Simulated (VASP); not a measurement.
# Hf3Cu4Si2 (P-62m) in VASP: single point with PBEsol

Aim: the single point of Hf3Cu4Si2 with PBEsol.

Program: VASP 6.6.1. These are calculated values, not measurements. Logs are shortened: lines on timing, memory, paths and dates and some standing lists are left out, and cuts for length are marked.

### Step 1. The cell of the first run

Symmetry: P-62m, No. 189, hexagonal system. Conventional cell: a = 6.254 Å, b = 6.254 Å, c = 3.956 Å, α = 90.00°, β = 90.00°, γ = 120.00°. Within 3.4 Å of Hf (site symmetry m2m) lie 7 Cu at 2.58 to 3.00 Å and 4 Si at 2.73 Å and 4 Hf at 3.27 Å. Within 3.2 Å of Cu (site symmetry m2m) lie 2 Si at 2.40 Å and 4 Cu at 2.51 to 2.67 Å and 6 Hf at 2.91 to 3.00 Å. Within 3.3 Å of Cu (site symmetry -62m) lie 6 Cu at 2.51 Å and 3 Hf at 2.58 Å. Within 3.2 Å of Si (site symmetry -6) lie 3 Cu at 2.40 Å and 6 Hf at 2.73 Å.

### Step 2. Single point, PBEsol

INCAR

```
SYSTEM = Hf3Cu4Si2
PREC = Accurate
ENCUT = 520
EDIFF = 1E-6
ISMEAR = -1
SIGMA = 0.05
LREAL = .False.
LASPH = .True.
NELM = 60
ALGO = Fast
ISIF = 2
LWAVE = .False.
LCHARG = .True.
GGA = PS
LELF = .True.
LVHAR = .True.
NBANDS = 51
```

KPOINTS

```
regular mesh
0
Gamma
  5 5 7
  0 0 0
```

POSCAR

```
Hf3Cu4Si2
1.0
    6.2542475479      0.0000000000      0.0000000000
   -3.1271237739      5.4163372580      0.0000000000
    0.0000000000      0.0000000000      3.9560173800
Hf Cu Si
3 4 2
Direct
    0.5872120450      0.0000000000      0.5000000000
    0.4127879550      0.4127879550      0.5000000000
    0.0000000000      0.5872120450      0.5000000000
    0.7531397450      0.7531397450      0.0000000000
    0.0000000000      0.0000000000      0.5000000000
    0.0000000000      0.2468602550      0.0000000000
    0.2468602550      0.0000000000      0.0000000000
    0.3333333333      0.6666666667      0.0000000000
    0.6666666667      0.3333333333      0.0000000000
```

Potentials or basis: VASP PAW PBE potentials, release 64 (Hf_pv, Cu, Si).

Launch:

```console
cat potpaw_PBE.64/Hf_pv/POTCAR potpaw_PBE.64/Cu/POTCAR potpaw_PBE.64/Si/POTCAR > POTCAR
mpirun -np 1 vasp_std > vasp.out
```

OUTCAR:

```text
SYSTEM = Hf3Cu4Si2
   PREC = Accurate
   ENCUT = 520
   EDIFF = 1E-6
   ISMEAR = -1
   LREAL = .False.
   LASPH = .True.
   NELM = 60
   ISIF = 2
   GGA = PS

 ion  position               nearest neighbor table
   1  0.587  0.000  0.500-   5 2.58   9 2.73   9 2.73   8 2.73   8 2.73   7 2.91   7 2.91   4 3.00
                             4 3.00   6 3.00   6 3.00   2 3.27   2 3.27   3 3.27   3 3.27
   2  0.413  0.413  0.500-   5 2.58   8 2.73   8 2.73   9 2.73   9 2.73   4 2.91   4 2.91   7 3.00
                             7 3.00   6 3.00   6 3.00   1 3.27   1 3.27   3 3.27   3 3.27
   3  0.000  0.587  0.500-   5 2.58   8 2.73   8 2.73   9 2.73   9 2.73   6 2.91   6 2.91   7 3.00
                             7 3.00   4 3.00   4 3.00   1 3.27   2 3.27   1 3.27   2 3.27
   4  0.753  0.753  0.000-   9 2.40   8 2.40   5 2.51   5 2.51   6 2.67   7 2.67   2 2.91   2 2.91
                             1 3.00   1 3.00   3 3.00   3 3.00
   5  0.000  0.000  0.500-   6 2.51   6 2.51   4 2.51   4 2.51   7 2.51   7 2.51   3 2.58   2 2.58
                             1 2.58
   6  0.000  0.247  0.000-   9 2.40   8 2.40   5 2.51   5 2.51   4 2.67   7 2.67   3 2.91   3 2.91
                             1 3.00   1 3.00   2 3.00   2 3.00
   7  0.247  0.000  0.000-   8 2.40   9 2.40   5 2.51   5 2.51   6 2.67   4 2.67   1 2.91   1 2.91
                             2 3.00   2 3.00   3 3.00   3 3.00
   8  0.333  0.667  0.000-   7 2.40   6 2.40   4 2.40   3 2.73   3 2.73   1 2.73   1 2.73   2 2.73
                             2 2.73
   9  0.667  0.333  0.000-   6 2.40   7 2.40   4 2.40   1 2.73   1 2.73   3 2.73   3 2.73   2 2.73
                             2 2.73

  LATTYP: Found a hexagonal cell.
 ALAT       =     6.2542475479
 C/A-ratio  =     0.6325329066

  Lattice vectors:

 A1 = (   6.2542475479,   0.0000000000,   0.0000000000)
 A2 = (  -3.1271237739,   5.4163372580,   0.0000000000)
 A3 = (   0.0000000000,   0.0000000000,   3.9560173800)

Analysis of symmetry for initial positions (statically):
=====================================================================
 Subroutine PRICEL returns:
 Original cell was already a primitive cell.

 Routine SETGRP: Setting up the symmetry group for a
 hexagonal supercell.

 Subroutine GETGRP returns: Found 12 space group operations
 (whereof 12 operations were pure point group operations)
 out of a pool of 24 trial point group operations.

The static configuration has the point symmetry D_3h.

Analysis of symmetry for dynamics (positions and initial velocities):
=====================================================================
 Subroutine PRICEL returns:
 Original cell was already a primitive cell.

 Routine SETGRP: Setting up the symmetry group for a
 hexagonal supercell.

 Subroutine GETGRP returns: Found 12 space group operations
 (whereof 12 operations were pure point group operations)
 out of a pool of 24 trial point group operations.

The dynamic configuration has the point symmetry D_3h.

 Subroutine INISYM returns: Found 12 space group operations
 (whereof 12 operations are pure point group operations),
 and found     1 'primitive' translations

----------------------------------------------------------------------------------------

                                     Primitive cell

  volume of cell :     134.0105

  direct lattice vectors                    reciprocal lattice vectors
     6.254247548  0.000000000  0.000000000     0.159891337  0.092313306  0.000000000
    -3.127123774  5.416337258  0.000000000     0.000000000  0.184626612  0.000000000
     0.000000000  0.000000000  3.956017380     0.000000000  0.000000000  0.252779476

  length of vectors
     6.254247548  6.254247548  3.956017380     0.184626612  0.184626612  0.252779476

  position of ions in fractional coordinates (direct lattice)
     0.587212045  0.000000000  0.500000000
     0.412787955  0.412787955  0.500000000
     0.000000000  0.587212045  0.500000000
     0.753139745  0.753139745  0.000000000
     0.000000000  0.000000000  0.500000000
     0.000000000  0.246860255  0.000000000
     0.246860255  0.000000000  0.000000000
     0.333333333  0.666666667  0.000000000
     0.666666667  0.333333333  0.000000000

  ion indices of the primitive-cell ions
   primitive index   ion index
                 1           1
                 2           2
                 3           3
                 4           4
                 5           5
                 6           6
                 7           7
                 8           8
                 9           9

----------------------------------------------------------------------------------------

 KPOINTS: regular mesh

Automatic generation of k-mesh.
 Grid dimensions read from file:
 generate k-points for:    5    5    7

 Generating k-lattice:

  Cartesian coordinates                     Fractional coordinates (reciprocal lattice)
     0.031978267  0.018462661  0.000000000     0.200000000  0.000000000  0.000000000
     0.000000000  0.036925322  0.000000000     0.000000000  0.200000000  0.000000000
     0.000000000  0.000000000  0.036111354     0.000000000  0.000000000  0.142857143

  Length of vectors
     0.036925322  0.036925322  0.036111354

  Shift w.r.t. Gamma in fractional coordinates (k-lattice)
     0.000000000  0.000000000  0.000000000

 Subroutine IBZKPT returns following result:
 ===========================================

 Found     20 irreducible k-points:

 Following reciprocal coordinates:
            Coordinates               Weight
  0.000000  0.000000  0.000000      1.000000
  0.200000  0.000000  0.000000      6.000000
  0.400000 -0.000000  0.000000      6.000000
  0.200000  0.200000  0.000000      6.000000
  0.400000  0.200000  0.000000      6.000000
  0.000000  0.000000  0.142857      2.000000
[... 12 lines left out ...]
  0.200000  0.200000  0.428571     12.000000
  0.400000  0.200000  0.428571     12.000000
   k-points           NKPTS =     20   k-points in BZ     NKDIM =     20   number of bands    NBANDS=     51
   number of dos      NEDOS =    301   number of ions     NIONS =      9
   total plane-waves  NPLWV =  69120
   dimension x,y,z NGX =    48 NGY =   48 NGZ =   30
   dimension x,y,z NGXF=    96 NGYF=   96 NGZF=   60
   ions per type =               3   4   2
   NGX,Y,Z   is equivalent  to a cutoff of  12.76, 12.76, 12.61 a.u.
   NGXF,Y,Z  is equivalent  to a cutoff of  25.52, 25.52, 25.21 a.u.
 SYSTEM =  Hf3Cu4Si2
   PREC   = accura    normal or accurate (medium, high low for compatibility)
   ISTART =      0    job   : 0-new  1-cont  2-samecut
   ICHARG =      2    charge: 1-file 2-atom 10-const
   ISPIN  =      1    spin polarized calculation?
   LNONCOLLINEAR =      F non collinear calculations
   LSORBIT =      F    spin-orbit coupling
   LASPH  =      T    aspherical Exc in radial PAW
   ENCUT  =  520.0 eV  38.22 Ry    6.18 a.u.  11.63 11.63  7.36*2*pi/ulx,y,z
   NELM   =     60;   NELMIN=  2; NELMDL= -5     # of ELM steps
   EDIFF  = 0.1E-05   stopping-criterion for ELM
   LREAL  =      F    real-space projection
   EDIFFG = 0.1E-04   stopping-criterion for IOM
   NSW    =      0    number of steps for IOM
   IBRION =     -1    ionic relax: 0-MD 1-quasi-New 2-CG
   NFREE  =      0    steps in history (QN), initial steepest desc. (CG)
   ISIF   =      2    stress and relaxation
   ISYM   =      2    0-nonsym 1-usesym 2-fastsym
   POTIM  = 0.5000    time-step for ionic-motion
   TEBEG  =    0.0;   TEEND  =   0.0 temperature during run
   PSTRESS=    0.0 pullay stress
   NELECT =      82.0000    total number of electrons
   NUPDOWN=      -1.0000    fix difference up-down
   EMIN   =  10.00;   EMAX   =-10.00  energy-range for DOS
   EFERMI =   0.00;   METHOD = LEGACY
   ISMEAR =    -1;   SIGMA  =   0.05  broadening in eV -4-tet -1-fermi 0-gaus
   EFERMI_NEDOS =   21; number of points for ismear=-14 and -15
   IALGO  =     68    algorithm
   IMIX   =      4    mixing-type and parameters
     AMIX     =   0.40;   BMIX     =  1.00
     AMIX_MAG =   1.60;   BMIX_MAG =  1.00
  volume/ion in A,a.u.               =      14.89       100.48
  Fermi-wavevector in a.u.,A,eV,Ry     =   1.389845  2.626427 26.281965  1.931670
  Thomas-Fermi vector in A             =   2.513837
   LORBIT       =      0    0 simple, 1 ext, 2 COOP (PROOUT), +10 PAW based schemes
   GGA     = PS    functional components
   LHFCALC =     F    Hartree Fock is set to
   AEXX    =    0.0000 exact exchange contribution
   IVDW    =     0    specifies the selected vdW correction
   LEPSILON=     F    determine dielectric tensor
   LRPA    =     F    only Hartree local field effects (RPA)
 non-spin polarized calculation
 RMM-DIIS sequential band-by-band and
  energy-cutoff  :      520.00
  volume of cell :      134.01
 maximum number of plane-waves:      3633
 NGX is ok and might be reduce to    48
   NGX = 23   NGY = 23   NGZ = 15

 number of electron      82.0000018 magnetization

 Free energy of the ion-electron system (eV)
  ---------------------------------------------------
  ext. energy  EPLUGINS =         0.00000000
  ---------------------------------------------------
  free energy    TOTEN  =       -65.12303404 eV

  energy without entropy =      -65.09421418  energy(sigma->0) =      -65.10862411

 E-fermi :   7.2562     XC(G=0): -12.1886

 val. band max:        7.2325059132   @ k =   0.0000   0.0000   0.1429
 cond. band min:       7.2594834789   @ k =   0.2000   0.0000   0.0000
 fundamental gap:      0.0269775657
 Fermi energy:         7.2562434009

 k-point     1 :       0.0000    0.0000    0.0000
  band No.  band energies     occupation
      1     -23.6166      2.00000
      2     -23.4901      2.00000
      3     -23.4901      2.00000
      4     -23.4598      2.00000
      5     -23.4013      2.00000
      6     -23.4013      2.00000
[... 43 lines left out ...]
     50      10.5517      0.00000
     51      11.2027      0.00000
[... 1024 lines left out ...]
     50      10.6430      0.00000
     51      11.4108      0.00000

------------------------ aborting loop because EDIFF is reached ----------------------------------------

  FORCE on cell =-STRESS in cart. coord.  units (eV):
  Direction    XX          YY          ZZ          XY          YZ          ZX
  --------------------------------------------------------------------------------------
  -------------------------------------------------------------------------------------
  Total       -1.3837168     -1.3837168     -1.5089851     -0.0000000      0.0000000      0.0000000
  in kB      -16.5431746    -16.5431746    -18.0408332     -0.0000000      0.0000000      0.0000000
  external PRESSURE =     -17.0423941 kB  Pullay stress =       0.0000000 kB

 VOLUME and BASIS-vectors are now :
 -----------------------------------------------------------------------------
  energy-cutoff  :      520.00
  volume of cell :      134.01
      direct lattice vectors                 reciprocal lattice vectors
     6.254247548  0.000000000  0.000000000     0.159891337  0.092313306  0.000000000
    -3.127123774  5.416337258  0.000000000     0.000000000  0.184626612  0.000000000
     0.000000000  0.000000000  3.956017380     0.000000000  0.000000000  0.252779476

 POSITION                                       TOTAL-FORCE (eV/Angst)
 -----------------------------------------------------------------------------------
      3.67257      0.00000      1.97801        -0.059117     -0.000000     -0.000000
      1.29084      2.23580      1.97801         0.029559      0.051197     -0.000000
     -1.83628      3.18054      1.97801         0.029559     -0.051197     -0.000000
      2.35516      4.07926      0.00000         0.018390      0.031852      0.000000
      0.00000      0.00000      1.97801         0.000000     -0.000000     -0.000000
     -0.77196      1.33708      0.00000         0.018390     -0.031852     -0.000000
      1.54393      0.00000      0.00000        -0.036780     -0.000000      0.000000
     -0.00000      3.61089      0.00000         0.000000     -0.000000     -0.000000
      3.12712      1.80545      0.00000         0.000000     -0.000000     -0.000000
 -----------------------------------------------------------------------------------
    total drift:                                0.000003      0.000006     -0.000001

  FREE ENERGIE OF THE ION-ELECTRON SYSTEM (eV)
  ---------------------------------------------------
  free  energy   TOTEN  =       -65.1230340419 eV

  energy  without entropy=      -65.0942141782  energy(sigma->0) =      -65.10862411
```

Wall time 2.3 min (1 thread of AMD EPYC 9R45 (Zen 5), shared host); peak memory 0.28 GiB.

Results:

* Free energy: -65.1230 eV
* Pressure: -1.7 GPa
* Largest force: 0.059 eV/Å
* Band gap on the k mesh: zero (band 41 reaches 7.60 eV, above the bottom of band 42 at 7.05 eV)

Forces on the atoms (eV/Å):
```
Hf  -0.059  0.000  0.000
Hf   0.030  0.051  0.000
Hf   0.030 -0.051  0.000
Cu   0.018  0.032  0.000
Cu   0.000  0.000  0.000
Cu   0.018 -0.032  0.000
Cu  -0.037  0.000  0.000
Si   0.000  0.000  0.000
Si   0.000  0.000  0.000
```

Caveat: the PAW data sets were made with another functional, which shifts forces and pressure a little; spin-orbit coupling is left out, which moves the levels of the heavy elements.
